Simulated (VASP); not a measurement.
Wanted: the native input for a VASP 6.6.1 run.

| Item | Value |
| --- | --- |
| Task | single point |
| Functional | PBE |
| Potentials or basis | VASP PAW PBE potentials, release 64 (Bi_d, Sb, O) |
| Cutoff | 520 eV |
| k mesh | 2 × 3 × 3 |
| Occupations | fermi-dirac, width 0.1 eV |
| Spin | no spin polarisation |
| Dipole correction | no |
| Further INCAR settings | LREAL = Auto; ALGO = Fast; EDIFF = 1e-07; NBANDS = 98 |

The structure of Bi3Sb4O16 (a cell with a defect) lies in POSCAR:

```
Bi3Sb4O16
1.0
    0.0000000000      9.7209000000      0.0000000000
    5.4317400000      0.0000000000      0.0000000000
   -1.5807620000      2.4302250000     -5.7803420000
Bi Sb O
3 4 16
Direct
    0.3853442986      0.7813626922      0.5308490397
    0.0996189865      0.2311233117      0.4641462391
    0.6904227267      0.3599782429      0.5257503795
    0.0051411285     -0.0133117114     -0.0254521272
    0.2510567764      0.4985201954     -0.0010146458
    0.4969190600      0.0131046527      0.0199284056
    0.7535545039      0.5055793102      0.0044341667
    0.5153703099      0.9804844571      0.7020883885
    0.0809942024      0.5185777399      0.2915571432
   -0.0212832984      0.0172348715      0.2954166034
    0.4201028191      0.4774705928      0.7038663110
    0.2033490656      0.1438126461      0.8622967292
    0.3649738766      0.3488391556      0.1538040483
    0.2978670191      0.8534552020      0.1400740648
    0.1317211421      0.6432979010      0.8486432118
    1.0221023134      0.9493308133      0.6565518096
    0.6058203054      0.5554151210      0.3246013817
    0.4950314904      0.0512008981      0.3283137918
    0.8884472888      0.4528616837      0.6752711172
    0.6849881978      0.1728583688      0.8955122379
    0.8837137483      0.3359368983      0.1129479882
    0.8112367353      0.8472526713      0.0916350624
    0.6129834618      0.6569927863      0.8928111866
```

One way to write it, as run:

INCAR

```
SYSTEM = Bi3Sb4O16
PREC = Accurate ; ENCUT = 520
EDIFF = 1E-7 ; ISMEAR = -1
SIGMA = 0.1 ; LREAL = Auto
LASPH = .TRUE. ; NELM = 100
ALGO = Fast ; ISIF = 2
LWAVE = .FALSE. ; LCHARG = .FALSE.
GGA = PE ; NBANDS = 98
```

KPOINTS

```
regular mesh
0
G
  2 3 3
  0 0 0
```

Potentials or basis: VASP PAW PBE potentials, release 64 (Bi_d, Sb, O).

Run with:

```sh
$ cat potpaw_PBE.64/Bi_d/POTCAR potpaw_PBE.64/Sb/POTCAR potpaw_PBE.64/O/POTCAR > POTCAR
$ mpirun -np 1 vasp_std > vasp.out
```

Results of the run:

```yaml
Pressure: 4.5 GPa
Largest_force: 1.325 eV/Å
Band_gap_on_the_k_mesh: none (metal or under the smearing width)
```

Caveat: the k mesh is coarse (spacing up to 0.40 Å⁻¹), so the values aren't converged; spin-orbit coupling is left out, which moves the levels of the heavy elements; an odd number of electrons without spin polarisation forces a metal; a magnetic or distorted state may lie lower.

Wall time 17 min on 1 thread of Intel(R) Xeon(R) Platinum 8488C (Sapphire Rapids) (shared host), peak memory 0.46 GiB.
